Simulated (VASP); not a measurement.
# Settings for BN: G0W0 on PBE

BN, P6_3/mmc (no. 194), 4 atoms in the cell. PBE, GW; PAW potentials N_GW, B_GW (PBE set). VASP 6.6.1.

Wanted: quasiparticle gap at the zone centre within 0.05 eV; correction of the gap between the band edges on the mesh within 0.05 eV.

GW scheme: G0W0; Iterations: 1.

Correction of the gap between the band edges on the mesh: the quasiparticle gap less the starting one, each between the band edges on the mesh, wherever they lie.

POSCAR:
```
BN
1.0
    2.4982400000      0.0000000000      0.0000000000
   -1.2491200000      2.1635393048      0.0000000000
    0.0000000000      0.0000000000      6.6357000000
N B
2 2
Direct
    0.6666666667      0.3333333333      0.2500000000
    0.3333333333      0.6666666667      0.7500000000
    0.6666666667      0.3333333333      0.7500000000
    0.3333333333      0.6666666667      0.2500000000
```

The series start from Grid for exchange (PRECFOCK): Normal; Response cutoff (eV): 100; Band count (at most all that the basis holds): filled + 1.5 x plane waves under ENCUTGW; Orbital cutoff (eV): 500; k mesh: 3 3 1; Frequency points: 48; Groups of k points: 1. Each series keeps the choices made before it, and each single choice may use up half of a tolerance. Times cover all steps of a run.

## Grid for exchange (PRECFOCK)

| Grid for exchange (PRECFOCK) | Quasiparticle gap at the zone centre (eV) | Correction of the gap between the band edges on the mesh (eV) | Time (s) |
|---|---|---|---|
| Normal | 7.616 | 1.389 | 9.7 |
| Fast | 7.616 | 1.402 | 9.2 |
| Low | 7.616 | 1.402 | 8.8 |

Chosen: Normal; no other choice that stays within half of the tolerance saves 30 % of the time.

## Response cutoff (eV)

| Response cutoff (eV) | Quasiparticle gap at the zone centre (eV) | Correction of the gap between the band edges on the mesh (eV) | Time (s) |
|---|---|---|---|
| 50 | 7.274 | 1.091 | 7.1 |
| 100 | 7.616 | 1.389 | 9.7 |
| 150 | 7.879 | 1.553 | 9.8 |
| 200 | 8.012 | 1.633 | 13 |
| 300 (reference) | 8.150 | 1.695 | 36 |

Chosen: 300; the next looser run is off by more than half of the tolerance, so convergence isn't shown beyond this value.

## Band count (at most all that the basis holds)

| Band count (at most all that the basis holds) | Quasiparticle gap at the zone centre (eV) | Correction of the gap between the band edges on the mesh (eV) | Time (s) |
|---|---|---|---|
| filled + 0.15 x plane waves under ENCUTGW | 7.755 | 1.407 | 16 |
| filled + 0.4 x plane waves under ENCUTGW | 8.000 | 1.596 | 21 |
| filled + 0.8 x plane waves under ENCUTGW | 8.107 | 1.675 | 30 |
| filled + 1.5 x plane waves under ENCUTGW | 8.150 | 1.695 | 36 |
| filled + 2.0 x plane waves under ENCUTGW (reference) | 8.154 | 1.699 | 41 |

Chosen: filled + 1.5 x plane waves under ENCUTGW, the loosest value from which every tighter one stays within half of the tolerance.

## Orbital cutoff (eV)

| Orbital cutoff (eV) | Quasiparticle gap at the zone centre (eV) | Correction of the gap between the band edges on the mesh (eV) | Time (s) |
|---|---|---|---|
| 450 | 8.146 | 1.695 | 28 |
| 500 | 8.150 | 1.695 | 36 |
| 650 (reference) | 8.153 | 1.702 | 41 |

Chosen: 450.

## k mesh

| k mesh | Quasiparticle gap at the zone centre (eV) | Correction of the gap between the band edges on the mesh (eV) | Time (s) |
|---|---|---|---|
| 2 2 1 | 7.192 | 1.176 | 16 |
| 3 3 1 | 8.146 | 1.695 | 28 |
| 4 4 1 | 8.236 | 1.829 | 51 |
| 6 6 2 (reference) | 8.213 | 1.736 | 598 |

Chosen: 6 6 2; the next looser run is off by more than half of the tolerance, so convergence isn't shown beyond this value.

## Frequency points

| Frequency points | Quasiparticle gap at the zone centre (eV) | Correction of the gap between the band edges on the mesh (eV) | Time (s) |
|---|---|---|---|
| 8 | 9.415 | 2.375 | 1524 |
| 16 | ran out of time | ran out of time | 2473 |
| 32 | 8.220 | 1.739 | 727 |
| 48 | 8.213 | 1.736 | 598 |
| 96 (reference) | 8.182 | 1.717 | 637 |

Chosen: 96; the next looser run is off by more than half of the tolerance, so convergence isn't shown beyond this value.

## Groups of k points

| Groups of k points | Quasiparticle gap at the zone centre (eV) | Correction of the gap between the band edges on the mesh (eV) | Time (s) |
|---|---|---|---|
| 1 | 8.182 | 1.717 | 637 |
| 4 | 8.182 | 1.717 | 710 |

Chosen: 1.

A joint check of all choices isn't shown.

## The input

INCAR.step1:
```
SYSTEM = BN
PREC = Accurate
ENCUT = 450
ISMEAR = 0
SIGMA = 0.05
LASPH = .True.
LREAL = .False.
GGA = PE
ALGO = Normal
EDIFF = 1E-8
NELM = 150
LWAVE = .True.
LCHARG = .False.
```

INCAR.step2, as INCAR.step1 but for:
```
- ALGO = Normal
- NELM = 150
+ ALGO = Exact
+ NELM = 1
+ ISTART = 1
+ NBANDS = 640
+ LOPTICS = .True.
```

INCAR.step3:
```
SYSTEM = BN
PREC = Accurate
ENCUT = 450
ISMEAR = 0
SIGMA = 0.05
LASPH = .True.
LREAL = .False.
GGA = PE
ALGO = EVGW0
NBANDS = 640
NBANDSGW = 12
ENCUTGW = 300
NOMEGA = 96
PRECFOCK = Normal
ISTART = 1
LWAVE = .False.
LCHARG = .False.
NELMGW = 1
```

KPOINTS:
```
Automatic mesh
0
Gamma
  6 6 2
  0 0 0
```

Commands (each step's output is kept before the next begins):
```
cat potpaw_PBE.64/N_GW/POTCAR potpaw_PBE.64/B_GW/POTCAR > POTCAR
cp INCAR.step1 INCAR
mpirun -np 4 vasp_std > vasp.out
cp INCAR.step2 INCAR
mpirun -np 4 vasp_std > vasp.out
cp INCAR.step3 INCAR
mpirun -np 4 vasp_std > vasp.out
```

The chosen input took VASP 6.6.1 637 s on 4 cores (Intel Xeon Platinum 8259CL @ 2.50GHz (Skylake/Cascade Lake)), a shared host.

## An input that fails: LOPTICS left out

It runs to its end, but against the unchanged starting input it is off by 4.164 eV in the quasiparticle gap at the zone centre, 4.136 eV in the correction of the gap between the band edges on the mesh.

Changes against the starting input:
```
(step 2)
- LOPTICS = True
```
